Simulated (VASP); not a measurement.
# Sr3Mg8 (a cell with a defect) in VASP: notebook, part 2 of 2

VASP 6.6.1. Earlier steps stand in the parts before.

**5. Single point, PBE**

INCAR

```
SYSTEM = Sr3Mg8
PREC = Accurate
ENCUT = 520
EDIFF = 1E-6
ISMEAR = 1
SIGMA = 0.15
LREAL = .FALSE.
LASPH = .TRUE.
NELM = 100
ALGO = Fast
ISIF = 2
LWAVE = .FALSE.
LCHARG = .TRUE.
GGA = PE
LELF = .TRUE.
LVHAR = .TRUE.
NBANDS = 34
```

KPOINTS

```
regular mesh
0
G
  3 3 2
  0 0 0
```

POSCAR

```
Sr3Mg8
1.0
    6.5119260000      0.0000000000      0.0000000000
   -3.2559630000      5.6394980000      0.0000000000
    0.0000000000      0.0000000000     10.4967370000
Sr Mg
3 8
Direct
    0.3328957858      0.6659282440      0.0538961775
    0.6662182981      0.3326251734      0.5746019930
    0.3328805202      0.6659502317      0.4346138233
   -0.0005064239     -0.0007938650     -0.0021056067
   -0.0004487404     -0.0007236460      0.5034882745
    0.8320391222      0.6642695857      0.2508431906
    0.1677274971      0.8311323100      0.7501476888
    0.3346183775      0.1667933919      0.2508043214
    0.1677526070      0.3356289868      0.7501426396
    0.8320386815      0.1668167982      0.2508267093
    0.6632984989      0.8311957908      0.7501564534
```

Potentials or basis: VASP PAW PBE potentials, release 64 (Sr_sv, Mg).

Command:

```console
> cat potpaw_PBE.64/Sr_sv/POTCAR potpaw_PBE.64/Mg/POTCAR > POTCAR
> mpirun -np 1 vasp_std > vasp.out
```

OUTCAR:

```text
SYSTEM = Sr3Mg8
   PREC = Accurate
   ENCUT = 520
   EDIFF = 1E-6
   ISMEAR = 1
   LREAL = .FALSE.
   LASPH = .TRUE.
   NELM = 100
   ISIF = 2
   GGA = PE

 ion  position               nearest neighbor table
   1  0.333  0.666  0.054-   9 3.69   7 3.69  11 3.69   4 3.80   4 3.81   4 3.81   8 3.86   8 3.86
                            10 3.86   6 3.86  10 3.86   6 3.86   3 4.00
   2  0.666  0.333  0.575-   9 3.74  11 3.74   7 3.74   7 3.74   9 3.74  11 3.74   5 3.83   5 3.83
                             5 3.83   6 3.88  10 3.88   8 3.88   3 4.04   3 4.04   3 4.04
   3  0.333  0.666  0.435-   6 3.78   6 3.78  10 3.78   8 3.78  10 3.78   8 3.78   9 3.80   7 3.80
                            11 3.80   5 3.83   5 3.83   5 3.83   1 4.00   2 4.04   2 4.04   2 4.04
   4  0.999  0.999  0.998-  11 3.22   7 3.22   9 3.22   6 3.26  10 3.26   8 3.26   1 3.80   1 3.81
                             1 3.81
   5  1.000  0.999  0.503-  11 3.21   7 3.21   9 3.21   6 3.26  10 3.26   8 3.26   3 3.83   3 3.83
                             3 3.83   2 3.83   2 3.83   2 3.83
   6  0.832  0.664  0.251-   8 3.24  10 3.24   5 3.26   4 3.26  10 3.27   8 3.27   3 3.78   3 3.78
                             1 3.86   1 3.86   2 3.88
   7  0.168  0.831  0.750-   5 3.21   4 3.22   9 3.23  11 3.23  11 3.29   9 3.29   1 3.69   2 3.74
                             2 3.74   3 3.80
   8  0.335  0.167  0.251-  10 3.24   6 3.24   5 3.26   4 3.26   6 3.27  10 3.27   3 3.78   3 3.78
                             1 3.86   1 3.86   2 3.88
   9  0.168  0.336  0.750-   5 3.21   4 3.22   7 3.23  11 3.23  11 3.28   7 3.29   1 3.69   2 3.74
                             2 3.74   3 3.80
  10  0.832  0.167  0.251-   8 3.24   6 3.24   5 3.26   4 3.26   6 3.27   8 3.27   3 3.78   3 3.78
                             1 3.86   1 3.86   2 3.88
  11  0.663  0.831  0.750-   5 3.21   4 3.22   7 3.23   9 3.23   9 3.28   7 3.29   1 3.69   2 3.74
                             2 3.74   3 3.80

  LATTYP: Found a hexagonal cell.
 ALAT       =     6.5119260000
 C/A-ratio  =     1.6119251048

  Lattice vectors:

 A1 = (   6.5119260000,   0.0000000000,   0.0000000000)
 A2 = (  -3.2559630000,   5.6394980000,   0.0000000000)
 A3 = (   0.0000000000,   0.0000000000,  10.4967370000)

Analysis of symmetry for initial positions (statically):
=====================================================================
 Subroutine PRICEL returns:
 Original cell was already a primitive cell.

 Routine SETGRP: Setting up the symmetry group for a
 hexagonal supercell.

 Subroutine GETGRP returns: Found  1 space group operations
 (whereof  1 operations were pure point group operations)
 out of a pool of 24 trial point group operations.

The static configuration has the point symmetry C_1 .

Analysis of symmetry for dynamics (positions and initial velocities):
=====================================================================
 Subroutine PRICEL returns:
 Original cell was already a primitive cell.

 Routine SETGRP: Setting up the symmetry group for a
 hexagonal supercell.

 Subroutine GETGRP returns: Found  1 space group operations
 (whereof  1 operations were pure point group operations)
 out of a pool of 24 trial point group operations.

[... 85 lines left out ...]
   k-points           NKPTS =     10   k-points in BZ     NKDIM =     10   number of bands    NBANDS=     34
   number of dos      NEDOS =    301   number of ions     NIONS =     11
   total plane-waves  NPLWV = 184320
   dimension x,y,z NGX =    48 NGY =   48 NGZ =   80
   dimension x,y,z NGXF=    96 NGYF=   96 NGZF=  160
   ions per type =               3   8
   NGX,Y,Z   is equivalent  to a cutoff of  12.25, 12.25, 12.67 a.u.
   NGXF,Y,Z  is equivalent  to a cutoff of  24.51, 24.51, 25.34 a.u.
 SYSTEM =  Sr3Mg8
   PREC   = accura    normal or accurate (medium, high low for compatibility)
   ISTART =      0    job   : 0-new  1-cont  2-samecut
   ICHARG =      2    charge: 1-file 2-atom 10-const
   ISPIN  =      1    spin polarized calculation?
   LNONCOLLINEAR =      F non collinear calculations
   LSORBIT =      F    spin-orbit coupling
   LASPH  =      T    aspherical Exc in radial PAW
   ENCUT  =  520.0 eV  38.22 Ry    6.18 a.u.  12.11 12.11 19.52*2*pi/ulx,y,z
   NELM   =    100;   NELMIN=  2; NELMDL= -5     # of ELM steps
   EDIFF  = 0.1E-05   stopping-criterion for ELM
   LREAL  =      F    real-space projection
   EDIFFG = 0.1E-04   stopping-criterion for IOM
   NSW    =      0    number of steps for IOM
   IBRION =     -1    ionic relax: 0-MD 1-quasi-New 2-CG
   NFREE  =      0    steps in history (QN), initial steepest desc. (CG)
   ISIF   =      2    stress and relaxation
   ISYM   =      2    0-nonsym 1-usesym 2-fastsym
   POTIM  = 0.5000    time-step for ionic-motion
   TEBEG  =    0.0;   TEEND  =   0.0 temperature during run
   PSTRESS=    0.0 pullay stress
   NELECT =      46.0000    total number of electrons
   NUPDOWN=      -1.0000    fix difference up-down
   EMIN   =  10.00;   EMAX   =-10.00  energy-range for DOS
   EFERMI =   0.00;   METHOD = LEGACY
   ISMEAR =     1;   SIGMA  =   0.15  broadening in eV -4-tet -1-fermi 0-gaus
   EFERMI_NEDOS =   21; number of points for ismear=-14 and -15
   IALGO  =     68    algorithm
   IMIX   =      4    mixing-type and parameters
     AMIX     =   0.40;   BMIX     =  1.00
     AMIX_MAG =   1.60;   BMIX_MAG =  1.00
  volume/ion in A,a.u.               =      35.04       236.49
  Fermi-wavevector in a.u.,A,eV,Ry     =   0.805983  1.523088  8.838468  0.649609
  Thomas-Fermi vector in A             =   1.914330
   LORBIT       =      0    0 simple, 1 ext, 2 COOP (PROOUT), +10 PAW based schemes
   GGA     = PE    functional components
   LHFCALC =     F    Hartree Fock is set to
   AEXX    =    0.0000 exact exchange contribution
   IVDW    =     0    specifies the selected vdW correction
   LEPSILON=     F    determine dielectric tensor
   LRPA    =     F    only Hartree local field effects (RPA)
 non-spin polarized calculation
 RMM-DIIS sequential band-by-band and
 Methfessel and Paxton  Order N= 1 SIGMA  =   0.15
  energy-cutoff  :      520.00
  volume of cell :      385.48
 maximum number of plane-waves:     10410
   NGX = 25   NGY = 25   NGZ = 39

 number of electron      46.0000001 magnetization

 Free energy of the ion-electron system (eV)
  ---------------------------------------------------
  ext. energy  EPLUGINS =         0.00000000
  ---------------------------------------------------
  free energy    TOTEN  =       -16.75430236 eV

  energy without entropy =      -16.72622835  energy(sigma->0) =      -16.74494436

 E-fermi :   1.5093     XC(G=0):  -7.6106

 val. band max:        1.4606104155   @ k =   0.3333   0.0000   0.5000
 cond. band min:       1.5287250488   @ k =   0.3333   0.3333   0.5000
 fundamental gap:      0.0681146333
 Fermi energy:         1.5092712806

 k-point     1 :       0.0000    0.0000    0.0000
  band No.  band energies     occupation
      1     -34.8861      2.00000
      2     -34.7731      2.00000
      3     -34.6024      2.00000
      4     -16.8803      2.00000
      5     -16.8803      2.00000
      6     -16.8711      2.00000
[... 359 lines left out ...]
     33       4.0863     -0.00000
     34       4.1486     -0.00000

------------------------ aborting loop because EDIFF is reached ----------------------------------------

  FORCE on cell =-STRESS in cart. coord.  units (eV):
  Direction    XX          YY          ZZ          XY          YZ          ZX
  --------------------------------------------------------------------------------------
  -------------------------------------------------------------------------------------
  Total       -3.5177840     -3.5188039     -1.9210024      0.0004864     -0.0002492      0.0001046
  in kB      -14.6209482    -14.6251870     -7.9842526      0.0020216     -0.0010357      0.0004346
  external PRESSURE =     -12.4101292 kB  Pullay stress =       0.0000000 kB

 VOLUME and BASIS-vectors are now :
 -----------------------------------------------------------------------------
  energy-cutoff  :      520.00
  volume of cell :      385.48
      direct lattice vectors                 reciprocal lattice vectors
     6.511926000  0.000000000  0.000000000     0.153564399  0.088660374  0.000000000
    -3.255963000  5.639498000  0.000000000     0.000000000  0.177320747  0.000000000
     0.000000000  0.000000000 10.496737000     0.000000000  0.000000000  0.095267701

 POSITION                                       TOTAL-FORCE (eV/Angst)
 -----------------------------------------------------------------------------------
     -0.00045      3.75550      0.56573        -0.000236     -0.000046     -0.006626
      3.25535      1.87584      6.03145         0.000149      0.000074      0.007116
     -0.00062      3.75562      4.56203         0.000195      0.000035      0.007674
      3.25525      5.63502     10.47464         0.000307      0.000530     -0.004144
      3.25540      5.63542      5.28498         0.000071      0.000243      0.005014
      3.25534      3.74615      2.63303         0.000143      0.005038     -0.003386
     -1.61391      4.68717      7.87410         0.001185     -0.000576      0.000187
      1.63594      0.94063      2.63263        -0.004984     -0.002578     -0.002879
     -0.00040      1.89278      7.87405        -0.000084      0.001127      0.000295
      4.87503      0.94076      2.63286         0.004755     -0.002744     -0.003213
      1.61301      4.68753      7.87420        -0.001501     -0.001103     -0.000037
 -----------------------------------------------------------------------------------
    total drift:                                0.000029     -0.000023     -0.000381

  FREE ENERGIE OF THE ION-ELECTRON SYSTEM (eV)
  ---------------------------------------------------
  free  energy   TOTEN  =       -16.7543023636 eV

  energy  without entropy=      -16.7262283526  energy(sigma->0) =      -16.74494436
```

Run time: 2.4 min. Hardware: 1 thread of Intel Xeon 6975P-C (Granite Rapids), shared host; peak memory 0.49 GiB.

What came out:

| Item | Value |
| --- | --- |
| Free energy | -16.7543 eV |
| Pressure | -1.2 GPa |
| Largest force | 0.008 eV/Å |
| Band gap on the k mesh | none (metal or under the smearing width) |

Forces on the atoms (eV/Å):
```
Sr   0.000  0.000 -0.007
Sr   0.000  0.000  0.007
Sr   0.000  0.000  0.008
Mg   0.000  0.001 -0.004
Mg   0.000  0.000  0.005
Mg   0.000  0.005 -0.003
Mg   0.001 -0.001  0.000
Mg  -0.005 -0.003 -0.003
Mg   0.000  0.001  0.000
Mg   0.005 -0.003 -0.003
Mg  -0.002 -0.001  0.000
```

Caveat: the k mesh is coarse (spacing up to 0.37 Å⁻¹), so the values aren't converged.

**6. Single point, PBE**

INCAR

```
PREC = Accurate
ENCUT = 520
EDIFF = 1E-6
ISMEAR = 1
SIGMA = 0.15
LREAL = F
LASPH = T
NELM = 100
ALGO = Fast
ISIF = 2
LWAVE = F
LCHARG = F
GGA = PE
NBANDS = 34
```

KPOINTS

```
Automatic mesh
0
Gamma
  3 3 2
```

POSCAR

```
Sr3Mg8
1.0
    6.5119260000      0.0000000000      0.0000000000
   -3.2559630000      5.6394980000      0.0000000000
    0.0000000000      0.0000000000     10.4967370000
Sr Mg
3 8
Direct
    0.3328773056      0.6659778938      0.0540938579
    0.6662187458      0.3326696809      0.6331560941
    0.3328795573      0.6659977537      0.4369780819
   -0.0004835376     -0.0007158439     -0.0033320831
   -0.0004524246     -0.0006720456      0.5032889745
    0.8318276020      0.6638938430      0.2494580935
    0.1679615302      0.8309271499      0.7523337967
    0.3349977452      0.1670453647      0.2494413264
    0.1679546145      0.3361389613      0.7523320819
    0.8318259536      0.1670568905      0.2494495194
    0.6627644681      0.8309434634      0.7523382743
```

Potentials or basis: VASP PAW PBE potentials, release 64 (Sr_sv, Mg).

Command:

```console
> cat potpaw_PBE.64/Sr_sv/POTCAR potpaw_PBE.64/Mg/POTCAR > POTCAR
> mpirun -np 1 vasp_std > vasp.out
```

OUTCAR:

```text
PREC = Accurate
   ENCUT = 520
   EDIFF = 1E-6
   ISMEAR = 1
   LREAL = F
   LASPH = T
   NELM = 100
   ISIF = 2
   GGA = PE

 ion  position               nearest neighbor table
   1  0.333  0.666  0.054-   9 3.67   7 3.67  11 3.67   4 3.81   4 3.81   4 3.81   8 3.85  10 3.85
                             8 3.85   6 3.85  10 3.85   6 3.85   3 4.02
   2  0.666  0.333  0.633-   9 3.49   9 3.49   7 3.49   7 3.49  11 3.49  11 3.49   5 4.00   5 4.00
                             5 4.00   3 4.29   3 4.29   3 4.29
   3  0.333  0.666  0.437-   7 3.80   9 3.80  11 3.80   6 3.80   6 3.80   8 3.80  10 3.80  10 3.80
                             8 3.80   5 3.82   5 3.82   5 3.82   1 4.02   2 4.29   2 4.29   2 4.29
   4  1.000  0.999  0.997-  11 3.19   7 3.19   9 3.19   6 3.26   8 3.26  10 3.26   1 3.81   1 3.81
                             1 3.81
   5  1.000  0.999  0.503-  11 3.23   9 3.23   7 3.23   6 3.27  10 3.27   8 3.27   3 3.82   3 3.82
                             3 3.82   2 4.00   2 4.00   2 4.00
   6  0.832  0.664  0.249-  10 3.24   8 3.24   4 3.26   5 3.27   8 3.28  10 3.28   3 3.80   3 3.80
                             1 3.85   1 3.85
[... 574 lines left out ...]
     33       4.1967     -0.00000
     34       4.3001     -0.00000

------------------------ aborting loop because EDIFF is reached ----------------------------------------

  FORCE on cell =-STRESS in cart. coord.  units (eV):
  Direction    XX          YY          ZZ          XY          YZ          ZX
  --------------------------------------------------------------------------------------
  -------------------------------------------------------------------------------------
  Total       -2.6198185     -2.6203309     -2.7429915      0.0002274      0.0000541      0.0000839
  in kB      -10.8887383    -10.8908684    -11.4006820      0.0009451      0.0002247      0.0003488
  external PRESSURE =     -11.0600962 kB  Pullay stress =       0.0000000 kB

 VOLUME and BASIS-vectors are now :
 -----------------------------------------------------------------------------
  energy-cutoff  :      520.00
  volume of cell :      385.48
      direct lattice vectors                 reciprocal lattice vectors
     6.511926000  0.000000000  0.000000000     0.153564399  0.088660374  0.000000000
    -3.255963000  5.639498000  0.000000000     0.000000000  0.177320747  0.000000000
     0.000000000  0.000000000 10.496737000     0.000000000  0.000000000  0.095267701

 POSITION                                       TOTAL-FORCE (eV/Angst)
 -----------------------------------------------------------------------------------
     -0.00073      3.75578      0.56781         0.000036      0.000058      0.028763
      3.25521      1.87609      6.64607        -0.000028      0.000040     -0.543906
     -0.00078      3.75589      4.58684         0.000058      0.000007      0.016234
      3.25515      5.63546     10.46176         0.000127      0.000251      0.030568
      3.25521      5.63571      5.28289         0.000022      0.000050      0.042684
      3.25519      3.74403      2.61850         0.000031     -0.009437      0.057051
     -1.61172      4.68601      7.89705         0.005008     -0.002864      0.084791
      1.63759      0.94205      2.61832         0.007910      0.004659      0.057196
     -0.00075      1.89565      7.89703         0.000029      0.005718      0.084860
      4.87286      0.94212      2.61841        -0.007982      0.004570      0.057094
      1.61035      4.68610      7.89710        -0.005212     -0.003052      0.084666
 -----------------------------------------------------------------------------------
    total drift:                                0.000087      0.000218      0.001195

  FREE ENERGIE OF THE ION-ELECTRON SYSTEM (eV)
  ---------------------------------------------------
  free  energy   TOTEN  =       -16.5617213703 eV

  energy  without entropy=      -16.5249175000  energy(sigma->0) =      -16.54945341
```

OSZICAR:

```text
N       E                     dE             d eps       ncg     rms          rms(c)
DAV:   1     0.238165995568E+03    0.23817E+03   -0.17582E+04   680   0.106E+03
DAV:   2     0.691432597064E+01   -0.23125E+03   -0.22395E+03   796   0.224E+02
DAV:   3    -0.149543544258E+02   -0.21869E+02   -0.21532E+02  1012   0.515E+01
DAV:   4    -0.166592669405E+02   -0.17049E+01   -0.16946E+01  1144   0.135E+01
DAV:   5    -0.167056542972E+02   -0.46387E-01   -0.46381E-01   984   0.202E+00    0.266E+01
RMM:   6    -0.165682790771E+02    0.13738E+00   -0.22298E-01   896   0.181E+00    0.138E+01
RMM:   7    -0.165623560073E+02    0.59231E-02   -0.20389E-01   974   0.213E+00    0.136E+00
RMM:   8    -0.165613949077E+02    0.96110E-03   -0.31713E-02  1055   0.733E-01    0.546E-01
RMM:   9    -0.165613909225E+02    0.39852E-05   -0.90735E-03  1110   0.345E-01    0.140E-01
RMM:  10    -0.165615878091E+02   -0.19689E-03   -0.23031E-03  1179   0.141E-01    0.662E-02
RMM:  11    -0.165616660484E+02   -0.78239E-04   -0.63924E-04  1219   0.645E-02    0.344E-02
RMM:  12    -0.165616982124E+02   -0.32164E-04   -0.25396E-04  1224   0.410E-02    0.122E-02
RMM:  13    -0.165617085691E+02   -0.10357E-04   -0.11158E-04  1161   0.259E-02    0.619E-03
RMM:  14    -0.165617143154E+02   -0.57463E-05   -0.58062E-05  1092   0.179E-02    0.323E-03
RMM:  15    -0.165617175389E+02   -0.32235E-05   -0.32489E-05  1036   0.133E-02    0.220E-03
RMM:  16    -0.165617194725E+02   -0.19335E-05   -0.18926E-05   954   0.101E-02    0.597E-04
RMM:  17    -0.165617206182E+02   -0.11458E-05   -0.11946E-05   884   0.787E-03    0.521E-04
RMM:  18    -0.165617213703E+02   -0.75205E-06   -0.76951E-06   779   0.639E-03
   1 F= -.16561721E+02 E0= -.16549453E+02  d E =-.368039E-01
```

Wall time 2.6 min (1 thread of Intel Xeon 6975P-C (Granite Rapids), shared host); peak memory 0.48 GiB.

Results:

```yaml
Free_energy: -16.5617 eV
Pressure: -1.1 GPa
Largest_force: 0.544 eV/Å
Band_gap_on_the_k_mesh: none (metal or under the smearing width)
```

Forces in eV/Å, atoms in the order of the input:
```
Sr   0.000  0.000  0.029
Sr   0.000  0.000 -0.544
Sr   0.000  0.000  0.016
Mg   0.000  0.000  0.031
Mg   0.000  0.000  0.043
Mg   0.000 -0.009  0.057
Mg   0.005 -0.003  0.085
Mg   0.008  0.005  0.057
Mg   0.000  0.006  0.085
Mg  -0.008  0.005  0.057
Mg  -0.005 -0.003  0.085
```

Levels at points of the mesh, in eV from the Fermi level:
| k point | band 20 | band 21 | band 22 | band 23 | band 24 | band 25 | band 26 | band 27 |
| --- | --- | --- | --- | --- | --- | --- | --- | --- |
| (0.00, 0.00, 0.00) | -0.58 | -0.58 | -0.43 | -0.09 | -0.09 | 0.08 | 0.08 | 0.24 |
| (0.00, 0.00, 0.50) | -0.87 | -0.87 | -0.87 | -0.10 | -0.10 | -0.03 | -0.03 | 0.56 |

Caveat: the k mesh is coarse (spacing up to 0.37 Å⁻¹), so the values aren't converged.
